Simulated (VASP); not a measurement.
# BaCuSi (P-6m2) in VASP: a series of runs

The runs below take BaCuSi through single point, relaxation of cell and atoms, with PBE.

All numbers are computed with VASP 6.6.1; they aren't measurements. Logs are shortened: lines on timing, memory, paths and dates and some standing lists are left out, and cuts for length are marked.

**1. The cell of the first run**

The structure is hexagonal, space group P-6m2 (No. 187). Conventional cell: a = 4.180 Å, b = 4.180 Å, c = 5.019 Å, α = 90.00°, β = 90.00°, γ = 120.00°. Ba (site symmetry -6m2) has 6 Si at 3.48 Å and 6 Cu at 3.48 Å and 6 Ba at 4.18 Å within 4.6 Å. Si (site symmetry -6m2) has 3 Cu at 2.41 Å within 3.2 Å. Within 3.2 Å of Cu (site symmetry -6m2) lie 3 Si at 2.41 Å.

**2. Single point, PBE**

Input file INCAR:

```
SYSTEM = BaCuSi
ALGO = Normal
EDIFF = 1E-7
ENCUT = 520
GGA = PE
ISIF = 2
ISMEAR = 0
LASPH = .TRUE.
LCHARG = .TRUE.
LELF = .TRUE.
LREAL = .FALSE.
LVHAR = .TRUE.
LWAVE = .FALSE.
NBANDS = 20
NELM = 100
PREC = Accurate
SIGMA = 0.1
```

Input file KPOINTS:

```
k-points
0
G
  12 12 10
  0 0 0
```

Input file POSCAR:

```
BaCuSi
1.0
    4.1803499186      0.0000000000      0.0000000000
   -2.0901749593      3.6202892262      0.0000000000
    0.0000000000      0.0000000000      5.0194735137
Ba Si Cu
1 1 1
Direct
    0.0000000000      0.0000000000      0.0000000000
    0.6666666667      0.3333333333      0.5000000000
    0.3333333333      0.6666666667      0.5000000000
```

Potentials or basis: VASP PAW PBE potentials, release 64 (Ba_sv, Si, Cu).

Command:

```console
$ cat potpaw_PBE.64/Ba_sv/POTCAR potpaw_PBE.64/Si/POTCAR potpaw_PBE.64/Cu/POTCAR > POTCAR
$ mpirun -np 1 vasp_std > vasp.out
```

OUTCAR:

```text
SYSTEM = BaCuSi
   EDIFF = 1E-7
   ENCUT = 520
   GGA = PE
   ISIF = 2
   ISMEAR = 0
   LASPH = .TRUE.
   LREAL = .FALSE.
   NELM = 100
   PREC = Accurate

 ion  position               nearest neighbor table
   1  0.000  0.000  0.000-   2 3.48   3 3.48   2 3.48   3 3.48   3 3.48   3 3.48   2 3.48   2 3.48
                             2 3.48   2 3.48   3 3.48   3 3.48
   2  0.667  0.333  0.500-   3 2.41   3 2.41   3 2.41   1 3.48   1 3.48   1 3.48   1 3.48   1 3.48
                             1 3.48
   3  0.333  0.667  0.500-   2 2.41   2 2.41   2 2.41   1 3.48   1 3.48   1 3.48   1 3.48   1 3.48
                             1 3.48

  LATTYP: Found a hexagonal cell.
 ALAT       =     4.1803499186
 C/A-ratio  =     1.2007304679

  Lattice vectors:

 A1 = (   4.1803499186,   0.0000000000,   0.0000000000)
 A2 = (  -2.0901749593,   3.6202892262,   0.0000000000)
 A3 = (   0.0000000000,   0.0000000000,   5.0194735137)

Analysis of symmetry for initial positions (statically):
=====================================================================
 Subroutine PRICEL returns:
 Original cell was already a primitive cell.

 Routine SETGRP: Setting up the symmetry group for a
 hexagonal supercell.

 Subroutine GETGRP returns: Found 12 space group operations
 (whereof 12 operations were pure point group operations)
 out of a pool of 24 trial point group operations.

The static configuration has the point symmetry D_3h.

Analysis of symmetry for dynamics (positions and initial velocities):
=====================================================================
 Subroutine PRICEL returns:
 Original cell was already a primitive cell.

 Routine SETGRP: Setting up the symmetry group for a
 hexagonal supercell.

 Subroutine GETGRP returns: Found 12 space group operations
 (whereof 12 operations were pure point group operations)
 out of a pool of 24 trial point group operations.

The dynamic configuration has the point symmetry D_3h.

 Subroutine INISYM returns: Found 12 space group operations
 (whereof 12 operations are pure point group operations),
 and found     1 'primitive' translations

----------------------------------------------------------------------------------------

                                     Primitive cell

  volume of cell :      75.9651

  direct lattice vectors                    reciprocal lattice vectors
     4.180349919  0.000000000  0.000000000     0.239214425  0.138110512  0.000000000
    -2.090174959  3.620289226  0.000000000     0.000000000  0.276221025  0.000000000
     0.000000000  0.000000000  5.019473514     0.000000000  0.000000000  0.199224081

  length of vectors
     4.180349919  4.180349919  5.019473514     0.276221025  0.276221025  0.199224081

  position of ions in fractional coordinates (direct lattice)
     0.000000000  0.000000000  0.000000000
     0.666666667  0.333333333  0.500000000
     0.333333333  0.666666667  0.500000000

  ion indices of the primitive-cell ions
   primitive index   ion index
                 1           1
                 2           2
                 3           3

----------------------------------------------------------------------------------------

 KPOINTS: k-points

Automatic generation of k-mesh.
 Grid dimensions read from file:
 generate k-points for:   12   12   10

 Generating k-lattice:

  Cartesian coordinates                     Fractional coordinates (reciprocal lattice)
     0.019934535  0.011509209  0.000000000     0.083333333 -0.000000000  0.000000000
     0.000000000  0.023018419  0.000000000     0.000000000  0.083333333  0.000000000
     0.000000000  0.000000000  0.019922408     0.000000000  0.000000000  0.100000000

  Length of vectors
     0.023018419  0.023018419  0.019922408

  Shift w.r.t. Gamma in fractional coordinates (k-lattice)
     0.000000000  0.000000000  0.000000000

 Subroutine IBZKPT returns following result:
 ===========================================

 Found    114 irreducible k-points:

 Following reciprocal coordinates:
            Coordinates               Weight
  0.000000  0.000000  0.000000      1.000000
  0.083333  0.000000  0.000000      6.000000
  0.166667 -0.000000  0.000000      6.000000
  0.250000  0.000000  0.000000      6.000000
  0.333333  0.000000  0.000000      6.000000
  0.416667  0.000000  0.000000      6.000000
[... 16 lines left out ...]
  0.250000  0.000000  0.100000     12.000000
  0.333333  0.000000  0.100000     12.000000
 [... further k-points ...]
   k-points           NKPTS =    114   k-points in BZ     NKDIM =    114   number of bands    NBANDS=     20
   number of dos      NEDOS =    301   number of ions     NIONS =      3
   total plane-waves  NPLWV =  40960
   dimension x,y,z NGX =    32 NGY =   32 NGZ =   40
   dimension x,y,z NGXF=    64 NGYF=   64 NGZF=   80
   ions per type =               1   1   1
   NGX,Y,Z   is equivalent  to a cutoff of  12.73, 12.73, 13.25 a.u.
   NGXF,Y,Z  is equivalent  to a cutoff of  25.45, 25.45, 26.50 a.u.
 SYSTEM =  BaCuSi
   PREC   = accura    normal or accurate (medium, high low for compatibility)
   ISTART =      0    job   : 0-new  1-cont  2-samecut
   ICHARG =      2    charge: 1-file 2-atom 10-const
   ISPIN  =      1    spin polarized calculation?
   LNONCOLLINEAR =      F non collinear calculations
   LSORBIT =      F    spin-orbit coupling
   LASPH  =      T    aspherical Exc in radial PAW
   ENCUT  =  520.0 eV  38.22 Ry    6.18 a.u.   7.77  7.77  9.33*2*pi/ulx,y,z
   NELM   =    100;   NELMIN=  2; NELMDL= -5     # of ELM steps
   EDIFF  = 0.1E-06   stopping-criterion for ELM
   LREAL  =      F    real-space projection
   EDIFFG = 0.1E-05   stopping-criterion for IOM
   NSW    =      0    number of steps for IOM
   IBRION =     -1    ionic relax: 0-MD 1-quasi-New 2-CG
   NFREE  =      0    steps in history (QN), initial steepest desc. (CG)
   ISIF   =      2    stress and relaxation
   ISYM   =      2    0-nonsym 1-usesym 2-fastsym
   POTIM  = 0.5000    time-step for ionic-motion
   TEBEG  =    0.0;   TEEND  =   0.0 temperature during run
   PSTRESS=    0.0 pullay stress
   NELECT =      25.0000    total number of electrons
   NUPDOWN=      -1.0000    fix difference up-down
   EMIN   =  10.00;   EMAX   =-10.00  energy-range for DOS
   EFERMI =   0.00;   METHOD = LEGACY
   ISMEAR =     0;   SIGMA  =   0.10  broadening in eV -4-tet -1-fermi 0-gaus
   EFERMI_NEDOS =   21; number of points for ismear=-14 and -15
   IALGO  =     38    algorithm
   IMIX   =      4    mixing-type and parameters
     AMIX     =   0.40;   BMIX     =  1.00
     AMIX_MAG =   1.60;   BMIX_MAG =  1.00
  volume/ion in A,a.u.               =      25.32       170.88
  Fermi-wavevector in a.u.,A,eV,Ry     =   1.130273  2.135907 17.381685  1.277518
  Thomas-Fermi vector in A             =   2.266969
   LORBIT       =      0    0 simple, 1 ext, 2 COOP (PROOUT), +10 PAW based schemes
   GGA     = PE    functional components
   LHFCALC =     F    Hartree Fock is set to
   AEXX    =    0.0000 exact exchange contribution
   IVDW    =     0    specifies the selected vdW correction
   LEPSILON=     F    determine dielectric tensor
   LRPA    =     F    only Hartree local field effects (RPA)
 non-spin polarized calculation
 Gauss-broadening in eV      SIGMA  =   0.10
  energy-cutoff  :      520.00
  volume of cell :       75.97
 maximum number of plane-waves:      2065
 NGX is ok and might be reduce to    32
   NGX = 15   NGY = 15   NGZ = 19

 number of electron      25.0000005 magnetization

 Free energy of the ion-electron system (eV)
  ---------------------------------------------------
  ext. energy  EPLUGINS =         0.00000000
  ---------------------------------------------------
  free energy    TOTEN  =       -11.83466222 eV

  energy without entropy =      -11.82367087  energy(sigma->0) =      -11.82916655

 E-fermi :   3.8891     XC(G=0):  -9.5366

 val. band max:        3.8878028748   @ k =   0.0833   0.0833   0.1000
 cond. band min:       3.8953369215   @ k =   0.1667  -0.0000   0.4000
 fundamental gap:      0.0075340467
 Fermi energy:         3.8891368713

 k-point     1 :       0.0000    0.0000    0.0000
  band No.  band energies     occupation
      1     -23.6004      2.00000
      2      -8.8220      2.00000
      3      -8.5886      2.00000
      4      -8.5886      2.00000
      5      -4.3310      2.00000
      6       0.5291      2.00000
[... 12 lines left out ...]
     19       8.6988      0.00000
     20       9.6770      0.00000

 k-point     2 :       0.0833    0.0000    0.0000
  band No.  band energies     occupation
      1     -23.5959      2.00000
      2      -8.8123      2.00000
      3      -8.6475      2.00000
      4      -8.6000      2.00000
      5      -4.2464      2.00000
      6       0.5031      2.00000
[... 12 lines left out ...]
     19       8.7618      0.00000
     20       9.6190      0.00000

 k-point     3 :       0.1667   -0.0000    0.0000
  band No.  band energies     occupation
      1     -23.5835      2.00000
      2      -8.8013      2.00000
      3      -8.7856      2.00000
      4      -8.6307      2.00000
      5      -4.0088      2.00000
      6       0.4286      2.00000
[... 12 lines left out ...]
     19       8.7100      0.00000
     20       9.8192      0.00000

 k-point     4 :       0.2500    0.0000    0.0000
  band No.  band energies     occupation
      1     -23.5665      2.00000
      2      -8.9973      2.00000
      3      -8.7487      2.00000
      4      -8.6721      2.00000
      5      -3.6582      2.00000
      6       0.3148      2.00000
[... 429 lines left out ...]
 k-point    23 :       0.2500    0.0000    0.1000
  band No.  band energies     occupation
      1     -23.5661      2.00000
      2      -8.9944      2.00000
      3      -8.7696      2.00000
      4      -8.6711      2.00000
      5      -3.6186      2.00000
      6       0.3241      2.00000
[... 12 lines left out ...]
     19       9.1071      0.00000
     20      10.4016      0.00000

 k-point    24 :       0.3333    0.0000    0.1000
  band No.  band energies     occupation
      1     -23.5491      2.00000
      2      -9.1753      2.00000
      3      -8.7287      2.00000
      4      -8.7117      2.00000
      5      -3.2401      2.00000
      6       0.1891      2.00000
[... 12 lines left out ...]
     19       9.2334      0.00000
     20      11.0884      0.00000

 [... further k-points ...]

------------------------ aborting loop because EDIFF is reached ----------------------------------------

  FORCE on cell =-STRESS in cart. coord.  units (eV):
  Direction    XX          YY          ZZ          XY          YZ          ZX
  --------------------------------------------------------------------------------------
  -------------------------------------------------------------------------------------
  Total        0.2281913      0.2281913      0.2681348      0.0000000     -0.0000000     -0.0000000
  in kB        4.8127750      4.8127750      5.6552222      0.0000000     -0.0000000     -0.0000000
  external PRESSURE =       5.0935907 kB  Pullay stress =       0.0000000 kB

 VOLUME and BASIS-vectors are now :
 -----------------------------------------------------------------------------
  energy-cutoff  :      520.00
  volume of cell :       75.97
      direct lattice vectors                 reciprocal lattice vectors
     4.180349919  0.000000000  0.000000000     0.239214425  0.138110512  0.000000000
    -2.090174959  3.620289226  0.000000000     0.000000000  0.276221025  0.000000000
     0.000000000  0.000000000  5.019473514     0.000000000  0.000000000  0.199224081

 POSITION                                       TOTAL-FORCE (eV/Angst)
 -----------------------------------------------------------------------------------
      0.00000      0.00000      0.00000        -0.000000     -0.000000      0.000000
      2.09017      1.20676      2.50974         0.000000      0.000000      0.000000
     -0.00000      2.41353      2.50974        -0.000000     -0.000000      0.000000
 -----------------------------------------------------------------------------------
    total drift:                               -0.000001      0.000000     -0.000000

  FREE ENERGIE OF THE ION-ELECTRON SYSTEM (eV)
  ---------------------------------------------------
  free  energy   TOTEN  =       -11.8346622238 eV

  energy  without entropy=      -11.8236708701  energy(sigma->0) =      -11.82916655
```

Run time: 5.3 min. Hardware: 1 thread of AMD EPYC, shared host; peak memory 0.3 GiB.

What came out:

| Property | Result |
| --- | --- |
| Free energy | -11.8347 eV |
| Pressure | 0.5 GPa |
| Band gap on the k mesh | zero (an odd number of electrons rules out a gap without spin polarisation) |

Stress tensor (GPa, compression positive):
```
0.48 0.00 0.00
0.00 0.48 0.00
0.00 0.00 0.57
```

Levels at points of the mesh, in eV from the Fermi level:
| k point | band 11 | band 12 | band 13 | band 14 | band 15 | band 16 |
| --- | --- | --- | --- | --- | --- | --- |
| (0.00, 0.00, 0.00) | -0.19 | 0.61 | 1.10 | 1.10 | 3.08 | 4.61 |
| (0.50, 0.00, 0.00) | -2.60 | -0.56 | 0.18 | 0.78 | 3.23 | 4.00 |
| (0.00, 0.00, 0.50) | -2.57 | 1.93 | 1.93 | 2.74 | 2.93 | 2.93 |
| (0.50, 0.00, 0.50) | -2.56 | -0.60 | -0.49 | 0.97 | 3.70 | 4.39 |

Caveat: spin-orbit coupling is left out, which moves the levels of the heavy elements.

(Continued in part 2 of 2.)
